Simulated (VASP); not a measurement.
# LuVO4 (I4_1/amd) in VASP: further runs

LuVO4 is run at these levels: PBEsol; tasks: relaxation of shape and atoms at fixed volume.

All numbers are computed with VASP 6.6.1; they aren't measurements. Logs are shortened: lines on timing, memory, paths and dates and some standing lists are left out, and cuts for length are marked.

## 1. The cell of the first run

The structure is tetragonal, space group I4_1/amd (No. 141). Conventional cell: a = 6.773 Å, b = 6.773 Å, c = 6.014 Å, α = 90.00°, β = 90.00°, γ = 90.00°. Lu (site symmetry -4m2) has 8 O at 2.15 to 2.33 Å within 2.8 Å. V (site symmetry -4m2) has 4 O at 1.67 Å within 2.2 Å. O (site symmetry m) has 1 V at 1.67 Å and 1 Lu at 2.15 Å within 2.2 Å.

## 2. Relaxation of shape and atoms at fixed volume, PBEsol (11.49 Å³/atom)

The input, INCAR:

```
  PREC = Accurate
  ENCUT = 600
  EDIFF = 1E-7
  ISMEAR = 0
  SIGMA = 0.02
  LREAL = False
  LASPH = True
  NELM = 120
  ALGO = Normal
  ISIF = 4
  LWAVE = False
  LCHARG = False
  GGA = PS
  IBRION = 2
  NSW = 50
  EDIFFG = -0.01
  GGA_COMPAT = False
  NELMIN = 4
```

The input, KPOINTS:

```
Automatic mesh
0
Gamma
  6 6 6
```

The input, POSCAR:

```
LuVO4
1.0
   -3.3863404589      3.3863404589      3.0069997265
    3.3863404589     -3.3863404589      3.0069997265
    3.3863404589      3.3863404589     -3.0069997265
Lu V O
2 2 8
Direct
    0.7500000000      0.2500000000      0.5000000000
    0.0000000000      0.0000000000      0.0000000000
    0.5000000000      0.5000000000      0.0000000000
    0.2500000000      0.7500000000      0.5000000000
    0.5124023898      0.3226367283      0.1897656614
    0.0726367283      0.3828710669      0.3102343386
    0.1328710669      0.3226367283      0.8102343386
    0.0726367283      0.7624023898      0.6897656614
    0.2375976102      0.9273632717      0.3102343386
    0.6773632717      0.4875976102      0.8102343386
    0.6171289331      0.9273632717      0.6897656614
    0.6773632717      0.8671289331      0.1897656614
```

Potentials or basis: VASP PAW PBE potentials, release 64 (Lu, V_sv, O).

Launch:

```
$ cat potpaw_PBE.64/Lu/POTCAR potpaw_PBE.64/V_sv/POTCAR potpaw_PBE.64/O/POTCAR > POTCAR
$ mpirun -np 1 vasp_std > vasp.out
```

OUTCAR:

```text
PREC = Accurate
   ENCUT = 600
   EDIFF = 1E-7
   ISMEAR = 0
   LREAL = False
   LASPH = True
   NELM = 120
   ISIF = 4
   GGA = PS
   IBRION = 2
   NSW = 50
   EDIFFG = -0.01
   NELMIN = 4

 ion  position               nearest neighbor table
   1  0.750  0.250  0.500-   5 2.15  10 2.15   7 2.15  12 2.15  11 2.33   6 2.33   8 2.33   9 2.33
                             4 3.01   4 3.01   2 3.71   2 3.71   2 3.71   2 3.71
   2  0.000  0.000  0.000-   8 2.15   9 2.15   6 2.15  11 2.15   7 2.33  12 2.33   5 2.33  10 2.33
                             3 3.01   3 3.01   1 3.71   1 3.71   1 3.71   1 3.71
   3  0.500  0.500  0.000-   7 1.67  12 1.67  10 1.67   5 1.67   2 3.01   2 3.01
   4  0.250  0.750  0.500-   6 1.67  11 1.67   9 1.67   8 1.67   1 3.01   1 3.01
   5  0.512  0.323  0.190-   3 1.67   1 2.15   2 2.33
   6  0.073  0.383  0.310-   4 1.67   2 2.15   1 2.33
   7  0.133  0.323  0.810-   3 1.67   1 2.15   2 2.33
   8  0.073  0.762  0.690-   4 1.67   2 2.15   1 2.33
   9  0.238  0.927  0.310-   4 1.67   2 2.15   1 2.33
  10  0.677  0.488  0.810-   3 1.67   1 2.15   2 2.33
  11  0.617  0.927  0.690-   4 1.67   2 2.15   1 2.33
  12  0.677  0.867  0.190-   3 1.67   1 2.15   2 2.33

  LATTYP: Found a body centered tetragonal cell.
 ALAT       =     6.7726809178
 C/A-ratio  =     0.8879791512

  Lattice vectors:

 A1 = (  -3.3863404589,   3.3863404589,   3.0069997265)
 A2 = (   3.3863404589,  -3.3863404589,   3.0069997265)
 A3 = (   3.3863404589,   3.3863404589,  -3.0069997265)

Analysis of symmetry for initial positions (statically):
=====================================================================
 Subroutine PRICEL returns:
 Original cell was already a primitive cell.

 Routine SETGRP: Setting up the symmetry group for a
 body centered tetragonal supercell.

 Subroutine GETGRP returns: Found 16 space group operations
 (whereof  8 operations were pure point group operations)
 out of a pool of 16 trial point group operations.

The static configuration has the point symmetry D_2d.
 The point group associated with its full space group is D_4h.

Analysis of symmetry for dynamics (positions and initial velocities):
=====================================================================
 Subroutine PRICEL returns:
 Original cell was already a primitive cell.

 Routine SETGRP: Setting up the symmetry group for a
 body centered tetragonal supercell.

 Subroutine GETGRP returns: Found 16 space group operations
 (whereof  8 operations were pure point group operations)
 out of a pool of 16 trial point group operations.

The dynamic configuration has the point symmetry D_2d.
 The point group associated with its full space group is D_4h.

 Subroutine INISYM returns: Found 16 space group operations
 (whereof  8 operations are pure point group operations),
 and found     1 'primitive' translations

----------------------------------------------------------------------------------------

                                     Primitive cell

  volume of cell :     137.9287

  direct lattice vectors                    reciprocal lattice vectors
    -3.386340459  3.386340459  3.006999727     0.000000000  0.147652017  0.166278698
     3.386340459 -3.386340459  3.006999727     0.147652017  0.000000000  0.166278698
     3.386340459  3.386340459 -3.006999727     0.147652017  0.147652017  0.000000000

  length of vectors
     5.654790072  5.654790072  5.654790072     0.222372938  0.222372938  0.208811485

  position of ions in fractional coordinates (direct lattice)
     0.750000000  0.250000000  0.500000000
     0.000000000  0.000000000  0.000000000
     0.500000000  0.500000000  0.000000000
     0.250000000  0.750000000  0.500000000
     0.512402390  0.322636728  0.189765661
     0.072636728  0.382871067  0.310234339
     0.132871067  0.322636728  0.810234339
     0.072636728  0.762402390  0.689765661
     0.237597610  0.927363272  0.310234339
     0.677363272  0.487597610  0.810234339
     0.617128933  0.927363272  0.689765661
     0.677363272  0.867128933  0.189765661

  ion indices of the primitive-cell ions
   primitive index   ion index
                 1           1
                 2           2
                 3           3
                 4           4
                 5           5
                 6           6
                 7           7
                 8           8
                 9           9
                10          10
                11          11
                12          12

----------------------------------------------------------------------------------------

 KPOINTS: Automatic mesh

Automatic generation of k-mesh.
 Grid dimensions read from file:
 generate k-points for:    6    6    6

 Generating k-lattice:

  Cartesian coordinates                     Fractional coordinates (reciprocal lattice)
     0.000000000  0.024608670  0.027713116     0.166666667 -0.000000000  0.000000000
     0.024608670  0.000000000  0.027713116    -0.000000000  0.166666667  0.000000000
     0.024608670  0.024608670  0.000000000     0.000000000  0.000000000  0.166666667

  Length of vectors
     0.037062156  0.037062156  0.034801914

  Shift w.r.t. Gamma in fractional coordinates (k-lattice)
     0.000000000  0.000000000  0.000000000

 Subroutine IBZKPT returns following result:
 ===========================================

 Found     30 irreducible k-points:

 Following reciprocal coordinates:
            Coordinates               Weight
  0.000000  0.000000  0.000000      1.000000
  0.166667  0.000000  0.000000      8.000000
  0.333333  0.000000 -0.000000      8.000000
  0.500000  0.000000  0.000000      4.000000
  0.166667  0.166667  0.000000      8.000000
  0.333333  0.166667 -0.000000     16.000000
[... 16 lines left out ...]
 -0.333333 -0.333333  0.166667      8.000000
 -0.166667 -0.333333  0.166667      8.000000
 [... further k-points ...]
   k-points           NKPTS =     30   k-points in BZ     NKDIM =     30   number of bands    NBANDS=     74
   number of dos      NEDOS =    301   number of ions     NIONS =     12
   total plane-waves  NPLWV = 110592
   dimension x,y,z NGX =    48 NGY =   48 NGZ =   48
   dimension x,y,z NGXF=    96 NGYF=   96 NGZF=   96
   ions per type =               2   2   8
   NGX,Y,Z   is equivalent  to a cutoff of  14.11, 14.11, 14.11 a.u.
   NGXF,Y,Z  is equivalent  to a cutoff of  28.22, 28.22, 28.22 a.u.
 SYSTEM =  unknown system
   PREC   = accura    normal or accurate (medium, high low for compatibility)
   ISTART =      0    job   : 0-new  1-cont  2-samecut
   ICHARG =      2    charge: 1-file 2-atom 10-const
   ISPIN  =      1    spin polarized calculation?
   LNONCOLLINEAR =      F non collinear calculations
   LSORBIT =      F    spin-orbit coupling
   LASPH  =      T    aspherical Exc in radial PAW
   ENCUT  =  600.0 eV  44.10 Ry    6.64 a.u.  11.29 11.29 11.29*2*pi/ulx,y,z
   NELM   =    120;   NELMIN=  4; NELMDL= -5     # of ELM steps
   EDIFF  = 0.1E-06   stopping-criterion for ELM
   LREAL  =      F    real-space projection
   EDIFFG = -.1E-01   stopping-criterion for IOM
   NSW    =     50    number of steps for IOM
   IBRION =      2    ionic relax: 0-MD 1-quasi-New 2-CG
   NFREE  =      1    steps in history (QN), initial steepest desc. (CG)
   ISIF   =      4    stress and relaxation
   ISYM   =      2    0-nonsym 1-usesym 2-fastsym
   POTIM  = 0.5000    time-step for ionic-motion
   TEBEG  =    0.0;   TEEND  =   0.0 temperature during run
   PSTRESS=    0.0 pullay stress
   NELECT =     124.0000    total number of electrons
   NUPDOWN=      -1.0000    fix difference up-down
   EMIN   =  10.00;   EMAX   =-10.00  energy-range for DOS
   EFERMI =   0.00;   METHOD = LEGACY
   ISMEAR =     0;   SIGMA  =   0.02  broadening in eV -4-tet -1-fermi 0-gaus
   EFERMI_NEDOS =   21; number of points for ismear=-14 and -15
   IALGO  =     38    algorithm
   IMIX   =      4    mixing-type and parameters
     AMIX     =   0.40;   BMIX     =  1.00
     AMIX_MAG =   1.60;   BMIX_MAG =  1.00
  volume/ion in A,a.u.               =      11.49        77.57
  Fermi-wavevector in a.u.,A,eV,Ry     =   1.580025  2.985814 33.966642  2.496478
  Thomas-Fermi vector in A             =   2.680315
   LORBIT       =      0    0 simple, 1 ext, 2 COOP (PROOUT), +10 PAW based schemes
   GGA     = PS    functional components
   LHFCALC =     F    Hartree Fock is set to
   AEXX    =    0.0000 exact exchange contribution
   IVDW    =     0    specifies the selected vdW correction
   LEPSILON=     F    determine dielectric tensor
   LRPA    =     F    only Hartree local field effects (RPA)
 conjugate gradient relaxation of ions
 non-spin polarized calculation
 Gauss-broadening in eV      SIGMA  =   0.02
  energy-cutoff  :      600.00
  volume of cell :      137.93
 maximum number of plane-waves:      4624
 NGX is ok and might be reduce to    48
   NGX = 23   NGY = 23   NGZ = 23

--------------------------------------- Ionic step        1  -------------------------------------------

 number of electron     124.0000016 magnetization

 Free energy of the ion-electron system (eV)
  ---------------------------------------------------
  ext. energy  EPLUGINS =         0.00000000
  ---------------------------------------------------
  free energy    TOTEN  =      -106.28769655 eV

  energy without entropy =     -106.28769655  energy(sigma->0) =     -106.28769655

------------------------ aborting loop because EDIFF is reached ----------------------------------------

  FORCE on cell =-STRESS in cart. coord.  units (eV):
  Direction    XX          YY          ZZ          XY          YZ          ZX
  --------------------------------------------------------------------------------------
  -------------------------------------------------------------------------------------
  Total       16.7223441     16.7223441     17.8287091      0.0000000     -0.0000000      0.0000000
  in kB      194.2464631    194.2464631    207.0979802      0.0000000     -0.0000000      0.0000000
  external PRESSURE =     198.5303022 kB  Pullay stress =       0.0000000 kB
[... 77 lines left out ...]
  energy  without entropy=     -106.2266420450  energy(sigma->0) =     -106.22664204

--------------------------------------- Ionic step        3  -------------------------------------------

 number of electron     124.0000009 magnetization

 Free energy of the ion-electron system (eV)
  ---------------------------------------------------
  ext. energy  EPLUGINS =         0.00000000
  ---------------------------------------------------
  free energy    TOTEN  =      -106.31169308 eV

  energy without entropy =     -106.31169308  energy(sigma->0) =     -106.31169308

 E-fermi :   1.9600     XC(G=0): -11.5691

 val. band max:        1.7606183179   @ k =  -0.1667  -0.1667   0.1667
 cond. band min:       4.7195936401   @ k =   0.0000   0.0000   0.0000
 fundamental gap:      2.9589753223
 Fermi energy:         1.9600414495

 k-point     1 :       0.0000    0.0000    0.0000
  band No.  band energies     occupation
      1     -61.4502      2.00000
      2     -61.4487      2.00000
      3     -50.6560      2.00000
      4     -50.6443      2.00000
      5     -35.7625      2.00000
      6     -35.7619      2.00000
[... 1837 lines left out ...]
     73       9.8608      0.00000
     74      10.3459      0.00000

 [... further k-points ...]

------------------------ aborting loop because EDIFF is reached ----------------------------------------

  FORCE on cell =-STRESS in cart. coord.  units (eV):
  Direction    XX          YY          ZZ          XY          YZ          ZX
  --------------------------------------------------------------------------------------
  -------------------------------------------------------------------------------------
  Total       15.8124199     15.8124199     15.9818798      0.0000000      0.0000000      0.0000000
  in kB      183.6767995    183.6767995    185.6452417      0.0000000      0.0000000      0.0000000
  external PRESSURE =     184.3329469 kB  Pullay stress =       0.0000000 kB
[... 27 lines left out ...]
  FREE ENERGIE OF THE ION-ELECTRON SYSTEM (eV)
  ---------------------------------------------------
  free  energy   TOTEN  =      -106.3116930770 eV

  energy  without entropy=     -106.3116930770  energy(sigma->0) =     -106.31169308

 reached required accuracy - stopping structural energy minimisation
```

Wall time 17 min (1 thread of Intel Xeon 6975P-C (Granite Rapids), shared host); peak memory 0.53 GiB.

Results:

| Quantity | Value |
| --- | --- |
| Free energy | -106.3117 eV |
| Energy gained by relaxing | 2.0 meV/atom |
| Ionic steps | 3 |
| Pressure after relaxing | 18.4 GPa |
| Band gap on the k mesh | 2.96 eV (least direct gap 2.99 eV) |

Forces on the atoms (eV/Å):
```
Lu   0.000  0.000  0.000
Lu   0.000  0.000  0.000
V    0.000  0.000  0.000
V    0.000  0.000  0.000
O    0.000 -0.002  0.000
O    0.002  0.000  0.000
O    0.000  0.002  0.000
O   -0.002  0.000  0.000
O    0.000  0.002  0.000
O    0.002  0.000  0.000
O    0.000 -0.002  0.000
O   -0.002  0.000  0.000
```

Stress tensor (GPa, compression positive):
```
18.37  0.00  0.00
 0.00 18.37  0.00
 0.00  0.00 18.56
```

Step by step:
| step | energy change (eV) | largest force (eV/Å) | pressure (GPa) | volume (Å³) |
| --- | --- | --- | --- | --- |
| 1 | 0.0000 | 0.5965 | 19.85 | 137.93 |
| 2 | 0.0611 | 1.0920 | 16.01 | 137.93 |
| 3 | -0.0240 | 0.0023 | 18.43 | 137.93 |

Final structure:
```
Lu V O
1.0
    -3.38462    3.38462    3.01006
     3.38462   -3.38462    3.01006
     3.38462    3.38462   -3.01006
Lu V O
2 2 8
Direct
  0.75000 0.25000 0.50000
  0.00000 0.00000 0.00000
  0.50000 0.50000 0.00000
  0.25000 0.75000 0.50000
  0.51261 0.32167 0.19094
  0.07167 0.38072 0.30906
  0.13072 0.32167 0.80906
  0.07167 0.76261 0.69094
  0.23739 0.92833 0.30906
  0.67833 0.48739 0.80906
  0.61928 0.92833 0.69094
  0.67833 0.86928 0.19094
```

Caveat: the PAW data sets were made with another functional, which shifts forces and pressure a little; spin-orbit coupling is left out, which moves the levels of the heavy elements. A k mesh can miss the band edges.

(Part 1 of 2 ends here.)
